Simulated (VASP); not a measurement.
# CaSi2Au2 (I4/mmm) in VASP: further runs, part 2 of 2

VASP 6.6.1.

## 3. Single point, PBEsol

This run uses another cell than the first one, of 18.51 Å³/atom.

Contents of INCAR:

```
SYSTEM = CaSi2Au2
PREC = Accurate
ENCUT = 520
EDIFF = 1E-6
ISMEAR = 0
SIGMA = 0.1
LREAL = .False.
LASPH = .True.
NELM = 100
ALGO = Fast
ISIF = 2
LWAVE = .False.
LCHARG = .False.
GGA = PS
NBANDS = 28
```

Contents of KPOINTS:

```
Automatic mesh
0
Gamma
  12 12 12
  0 0 0
```

Contents of POSCAR:

```
CaSi2Au2
1.0
   -2.1506661269      2.1506661269      5.0030947117
    2.1506661269     -2.1506661269      5.0030947117
    2.1506661269      2.1506661269     -5.0030947117
Ca Si Au
1 2 2
Direct
    0.0000000000      0.0000000000      0.0000000000
    0.3846425632      0.3846425632      0.0000000000
    0.6153574368      0.6153574368      0.0000000000
    0.7500000000      0.2500000000      0.5000000000
    0.2500000000      0.7500000000      0.5000000000
```

Potentials or basis: VASP PAW PBE potentials, release 64 (Ca_sv, Si, Au).

Started as:

```console
$ cat potpaw_PBE.64/Ca_sv/POTCAR potpaw_PBE.64/Si/POTCAR potpaw_PBE.64/Au/POTCAR > POTCAR
$ mpirun -np 1 vasp_std > vasp.out
```

OUTCAR:

```text
SYSTEM = CaSi2Au2
   PREC = Accurate
   ENCUT = 520
   EDIFF = 1E-6
   ISMEAR = 0
   LREAL = .False.
   LASPH = .True.
   NELM = 100
   ISIF = 2
   GGA = PS

 ion  position               nearest neighbor table
   1  0.000  0.000  0.000-   4 3.30   5 3.30   4 3.30   5 3.30   4 3.30   5 3.30   4 3.30   5 3.30

   2  0.385  0.385  0.000-   3 2.31   4 2.54   5 2.54   5 2.54   4 2.54
   3  0.615  0.615  0.000-   2 2.31   4 2.54   5 2.54   4 2.54   5 2.54
   4  0.750  0.250  0.500-   2 2.54   3 2.54   2 2.54   3 2.54   5 3.04   5 3.04   5 3.04   5 3.04
                             1 3.30   1 3.30   1 3.30   1 3.30
   5  0.250  0.750  0.500-   2 2.54   3 2.54   2 2.54   3 2.54   4 3.04   4 3.04   4 3.04   4 3.04
[... 953 lines left out ...]
  Total       -0.0307244     -0.0307244      0.0020121      0.0000000     -0.0000000      0.0000000
  in kB       -0.5318010     -0.5318010      0.0348270      0.0000000     -0.0000000      0.0000000
  external PRESSURE =      -0.3429250 kB  Pullay stress =       0.0000000 kB

 VOLUME and BASIS-vectors are now :
 -----------------------------------------------------------------------------
  energy-cutoff  :      520.00
  volume of cell :       92.56
      direct lattice vectors                 reciprocal lattice vectors
    -2.150666127  2.150666127  5.003094712     0.000000000  0.232486109  0.099938144
     2.150666127 -2.150666127  5.003094712     0.232486109  0.000000000  0.099938144
     2.150666127  2.150666127 -5.003094712     0.232486109  0.232486109  0.000000000

 POSITION                                       TOTAL-FORCE (eV/Angst)
 -----------------------------------------------------------------------------------
      0.00000      0.00000      0.00000        -0.000000     -0.000000      0.000000
      0.00000      0.00000      3.84881         0.000000      0.000000     -0.021973
      0.00000      0.00000      6.15738        -0.000000     -0.000000      0.021973
      0.00000      2.15067      2.50155        -0.000000     -0.000000      0.000000
      2.15067      0.00000      2.50155        -0.000000     -0.000000      0.000000
 -----------------------------------------------------------------------------------
    total drift:                                0.000000     -0.000000      0.000000

  FREE ENERGIE OF THE ION-ELECTRON SYSTEM (eV)
  ---------------------------------------------------
  free  energy   TOTEN  =       -24.2165906291 eV

  energy  without entropy=      -24.2094625572  energy(sigma->0) =      -24.21302659
```

OSZICAR:

```text
N       E                     dE             d eps       ncg     rms          rms(c)
DAV:   1     0.247733123809E+03    0.24773E+03   -0.19190E+04  9128   0.135E+03
DAV:   2    -0.154780715940E+02   -0.26321E+03   -0.25450E+03  9776   0.310E+02
DAV:   3    -0.269216438784E+02   -0.11444E+02   -0.11263E+02 13056   0.571E+01
[... 11 lines left out ...]
RMM:  15    -0.242165733193E+02   -0.21868E-04   -0.24843E-04 14530   0.618E-02    0.159E-02
RMM:  16    -0.242165842624E+02   -0.10943E-04   -0.11236E-04 15509   0.370E-02    0.129E-02
RMM:  17    -0.242165886768E+02   -0.44144E-05   -0.41941E-05 13344   0.266E-02    0.880E-03
RMM:  18    -0.242165899662E+02   -0.12894E-05   -0.19886E-05 12250   0.155E-02    0.263E-03
RMM:  19    -0.242165906291E+02   -0.66291E-06   -0.86099E-06 11391   0.968E-03
   1 F= -.24216591E+02 E0= -.24213027E+02  d E =-.712807E-02
```

stdout:

```text
POSCAR found type information on POSCAR CaSiAu
 POSCAR found :  3 types and       5 ions
 scaLAPACK will be used
 -----------------------------------------------------------------------------
|                                                                             |
|                                                                             |
|     You enforced a specific xc type in the INCAR file but a different       |
|     I HOPE YOU KNOW WHAT YOU ARE DOING!                                     |
|                                                                             |
 -----------------------------------------------------------------------------

 LDA part: xc-table for (Slater+PW92), standard interpolation
 POSCAR, INCAR and KPOINTS ok, starting setup
 FFT: planning ... GRIDC
 FFT: planning ... GRID_SOFT
 FFT: planning ... GRID
 WAVECAR not read
 entering main loop
WARNING in EDDRMM: call to ZHEGV failed, returncode =   6  3     22
WARNING in EDDRMM: call to ZHEGV failed, returncode =   8  4     13
WARNING in EDDRMM: call to ZHEGV failed, returncode =   8  4     11
WARNING in EDDRMM: call to ZHEGV failed, returncode =   8  4     16
WARNING in EDDRMM: call to ZHEGV failed, returncode =   8  4     12
WARNING in EDDRMM: call to ZHEGV failed, returncode =   8  4     10
WARNING in EDDRMM: call to ZHEGV failed, returncode =   8  4     27
```

Wall time 9.1 min (1 thread of Intel Xeon 6975P-C (Granite Rapids), shared host); peak memory 0.63 GiB.

Results:

```
Free energy            : -24.2166 eV
Pressure               : 0.0 GPa
Largest force          : 0.022 eV/Å
Band gap on the k mesh : zero (bands 20 and 21 overlap by 3.30 eV)
```

Forces on the atoms (eV/Å):
```
Ca   0.000  0.000  0.000
Si   0.000  0.000 -0.022
Si   0.000  0.000  0.022
Au   0.000  0.000  0.000
Au   0.000  0.000  0.000
```

Levels at points of the mesh, in eV from the Fermi level:
```csv
k point,band 17,band 18,band 19,band 20,band 21,band 22,band 23,band 24
"(0.00, 0.00, 0.00)",-3.19,-1.55,-1.55,0.40,0.77,0.77,1.14,2.96
"(0.50, 0.00, 0.00)",-4.30,-2.48,-0.60,0.72,1.67,1.94,2.50,2.60
"(0.50, 0.50, 0.00)",-3.58,-2.84,-2.54,-2.30,-1.08,2.71,2.83,3.49
"(0.50, 0.50, 0.50)",-2.07,-2.07,-0.20,-0.03,2.39,2.86,3.13,3.48
```

Caveat: the PAW data sets were made with another functional, which shifts forces and pressure a little; spin-orbit coupling is left out, which moves the levels of the heavy elements.

## 4. Single point, PBEsol (19.07 Å³/atom)

This run uses another cell than the first one, of 19.07 Å³/atom.

Contents of INCAR:

```
ALGO = Fast
EDIFF = 1E-7
ENCUT = 520
GGA = PS
ISIF = 2
ISMEAR = 0
LASPH = T
LCHARG = T
LELF = T
LREAL = F
LVHAR = T
LWAVE = F
NBANDS = 28
NELM = 100
PREC = Accurate
SIGMA = 0.1
```

Contents of KPOINTS:

```
k-points
0
Gamma
  12 12 12
```

Contents of POSCAR:

```
CaSi2Au2
1.0
   -2.1772003681      2.1772003681      5.0283458517
    2.1772003681     -2.1772003681      5.0283458517
    2.1772003681      2.1772003681     -5.0283458517
Ca Si Au
1 2 2
Direct
    0.0000000000      0.0000000000      0.0000000000
    0.3837005445      0.3837005445      0.0000000000
    0.6162994555      0.6162994555      0.0000000000
    0.7500000000      0.2500000000      0.5000000000
    0.2500000000      0.7500000000      0.5000000000
```

Potentials or basis: VASP PAW PBE potentials, release 64 (Ca_sv, Si, Au).

Started as:

```console
$ cat potpaw_PBE.64/Ca_sv/POTCAR potpaw_PBE.64/Si/POTCAR potpaw_PBE.64/Au/POTCAR > POTCAR
$ mpirun -np 1 vasp_std > vasp.out
```

OUTCAR:

```text
EDIFF = 1E-7
   ENCUT = 520
   GGA = PS
   ISIF = 2
   ISMEAR = 0
   LASPH = T
   LREAL = F
   NELM = 100
   PREC = Accurate

 ion  position               nearest neighbor table
   1  0.000  0.000  0.000-   4 3.33   5 3.33   4 3.33   5 3.33   4 3.33   5 3.33   4 3.33   5 3.33

   2  0.384  0.384  0.000-   3 2.34   4 2.56   5 2.56   5 2.56   4 2.56
   3  0.616  0.616  0.000-   2 2.34   4 2.56   5 2.56   4 2.56   5 2.56
   4  0.750  0.250  0.500-   2 2.56   3 2.56   2 2.56   3 2.56   5 3.08   5 3.08   5 3.08   5 3.08
                             1 3.33   1 3.33   1 3.33   1 3.33
   5  0.250  0.750  0.500-   2 2.56   3 2.56   2 2.56   3 2.56   4 3.08   4 3.08   4 3.08   4 3.08
                             1 3.33   1 3.33   1 3.33   1 3.33

  LATTYP: Found a body centered tetragonal cell.
 ALAT       =     4.3544007362
 C/A-ratio  =     2.3095466662

  Lattice vectors:

 A1 = (  -2.1772003681,   2.1772003681,   5.0283458517)
 A2 = (   2.1772003681,  -2.1772003681,   5.0283458517)
 A3 = (   2.1772003681,   2.1772003681,  -5.0283458517)

Analysis of symmetry for initial positions (statically):
=====================================================================
 Subroutine PRICEL returns:
 Original cell was already a primitive cell.

 Routine SETGRP: Setting up the symmetry group for a
 body centered tetragonal supercell.

 Subroutine GETGRP returns: Found 16 space group operations
 (whereof 16 operations were pure point group operations)
 out of a pool of 16 trial point group operations.

The static configuration has the point symmetry D_4h.

Analysis of symmetry for dynamics (positions and initial velocities):
=====================================================================
 Subroutine PRICEL returns:
 Original cell was already a primitive cell.

 Routine SETGRP: Setting up the symmetry group for a
 body centered tetragonal supercell.
[... 130 lines left out ...]
     AMIX     =   0.40;   BMIX     =  1.00
     AMIX_MAG =   1.60;   BMIX_MAG =  1.00
  volume/ion in A,a.u.               =      19.07       128.68
  Fermi-wavevector in a.u.,A,eV,Ry     =   1.225559  2.315970 20.435877  1.501995
  Thomas-Fermi vector in A             =   2.360592
   LORBIT       =      0    0 simple, 1 ext, 2 COOP (PROOUT), +10 PAW based schemes
   GGA     = PS    functional components
   LHFCALC =     F    Hartree Fock is set to
   AEXX    =    0.0000 exact exchange contribution
   IVDW    =     0    specifies the selected vdW correction
   LEPSILON=     F    determine dielectric tensor
   LRPA    =     F    only Hartree local field effects (RPA)
 non-spin polarized calculation
 RMM-DIIS sequential band-by-band and
 Gauss-broadening in eV      SIGMA  =   0.10
  energy-cutoff  :      520.00
  volume of cell :       95.34
 maximum number of plane-waves:      2592
 NGX is ok and might be reduce to    48
   NGX = 21   NGY = 21   NGZ = 21

 number of electron      40.0000001 magnetization

 Free energy of the ion-electron system (eV)
  ---------------------------------------------------
  ext. energy  EPLUGINS =         0.00000000
  ---------------------------------------------------
  free energy    TOTEN  =       -24.19192040 eV

  energy without entropy =      -24.18391322  energy(sigma->0) =      -24.18791681

 E-fermi :   7.3420     XC(G=0): -10.9726

 val. band max:        7.3372275210   @ k =  -0.1667   0.1667   0.0833
 cond. band min:       7.3544246531   @ k =   0.0833   0.0000  -0.0000
 fundamental gap:      0.0171971321
 Fermi energy:         7.3420432730

 k-point     1 :       0.0000    0.0000    0.0000
  band No.  band energies     occupation
      1     -33.4299      2.00000
      2     -14.5489      2.00000
      3     -14.5304      2.00000
      4     -14.5304      2.00000
      5      -3.8837      2.00000
      6      -1.1216      2.00000
[... 733 lines left out ...]
     27      12.0690      0.00000
     28      12.6582      0.00000

 [... further k-points ...]

------------------------ aborting loop because EDIFF is reached ----------------------------------------

  FORCE on cell =-STRESS in cart. coord.  units (eV):
  Direction    XX          YY          ZZ          XY          YZ          ZX
  --------------------------------------------------------------------------------------
  -------------------------------------------------------------------------------------
  Total       -1.7303717     -1.7303717     -1.7033241      0.0000000     -0.0000000      0.0000000
  in kB      -29.0782361    -29.0782361    -28.6237105      0.0000000     -0.0000000      0.0000000
  external PRESSURE =     -28.9267276 kB  Pullay stress =       0.0000000 kB

 VOLUME and BASIS-vectors are now :
 -----------------------------------------------------------------------------
  energy-cutoff  :      520.00
  volume of cell :       95.34
      direct lattice vectors                 reciprocal lattice vectors
    -2.177200368  2.177200368  5.028345852     0.000000000  0.229652726  0.099436279
     2.177200368 -2.177200368  5.028345852     0.229652726  0.000000000  0.099436279
     2.177200368  2.177200368 -5.028345852     0.229652726  0.229652726  0.000000000

 POSITION                                       TOTAL-FORCE (eV/Angst)
 -----------------------------------------------------------------------------------
      0.00000      0.00000      0.00000        -0.000000     -0.000000      0.000000
      0.00000      0.00000      3.85876         0.000000      0.000000     -0.021462
      0.00000      0.00000      6.19793         0.000000      0.000000      0.021462
     -0.00000      2.17720      2.51417        -0.000000     -0.000000     -0.000000
      2.17720     -0.00000      2.51417        -0.000000     -0.000000      0.000000
 -----------------------------------------------------------------------------------
    total drift:                                0.000000     -0.000000      0.000000

  FREE ENERGIE OF THE ION-ELECTRON SYSTEM (eV)
  ---------------------------------------------------
  free  energy   TOTEN  =       -24.1919203974 eV

  energy  without entropy=      -24.1839132179  energy(sigma->0) =      -24.18791681
```

Wall time 12 min (1 thread of Intel Xeon 6975P-C (Granite Rapids), shared host); peak memory 0.64 GiB.

Results:

- Free energy: -24.1919 eV
- Pressure: -2.9 GPa
- Largest force: 0.021 eV/Å
- Band gap on the k mesh: zero (bands 20 and 21 overlap by 3.24 eV)

Forces on the atoms (eV/Å):
```
Ca   0.000  0.000  0.000
Si   0.000  0.000 -0.021
Si   0.000  0.000  0.021
Au   0.000  0.000  0.000
Au   0.000  0.000  0.000
```

Levels at points of the mesh, in eV from the Fermi level:
```
           k point  band 16  band 17  band 18  band 19  band 20  band 21  band 22  band 23  band 24  band 25
(0.00, 0.00, 0.00)    -3.68    -3.18    -1.50    -1.50     0.47     0.76     0.76     0.99     2.83     3.36
(0.50, 0.00, 0.00)    -5.04    -4.19    -2.42    -0.56     0.74     1.65     1.85     2.39     2.46     3.03
(0.50, 0.50, 0.00)    -4.42    -3.47    -2.74    -2.56    -2.34    -0.97     2.72     2.75     3.39     4.24
(0.50, 0.50, 0.50)    -3.18    -2.03    -2.03    -0.10    -0.10     2.24     2.68     3.11     3.40     3.41
```

Caveat: the PAW data sets were made with another functional, which shifts forces and pressure a little; spin-orbit coupling is left out, which moves the levels of the heavy elements.

## 5. The runs side by side

```tsv
cell	further INCAR settings	gap on the mesh (eV)	pressure (GPa)	largest force (eV/Å)
a = 5.812 Å, angles 137.1, 137.1, 62.2°, 5 atoms, atomic positions A	ALGO = Fast; EDIFF = 1e-07; NBANDS = 28	none	3.4	0.03
a = 5.855 Å, angles 136.9, 136.9, 62.6°, 5 atoms, atomic positions B	ALGO = Fast; EDIFF = 1e-06; NBANDS = 28	none	0.0	0.02
a = 5.896 Å, angles 136.7, 136.7, 63.0°, 5 atoms, atomic positions C	ALGO = Fast; EDIFF = 1e-07; NBANDS = 28	none	-2.9	0.02
```

Alike in all rows: task single point; level PBEsol; potentials or basis VASP PAW PBE potentials, release 64 (Ca_sv, Si, Au); no spin polarisation; k mesh 12 × 12 × 12; cutoff (eV) 520; smearing gaussian 0.1 eV.

Caveats: the PAW data sets were made with another functional, which shifts forces and pressure a little; spin-orbit coupling is left out, which moves the levels of the heavy elements; the cell stands under pressure (at least some runs).

Total energies depend on the potentials used, so only differences within one code and one set of settings carry meaning.
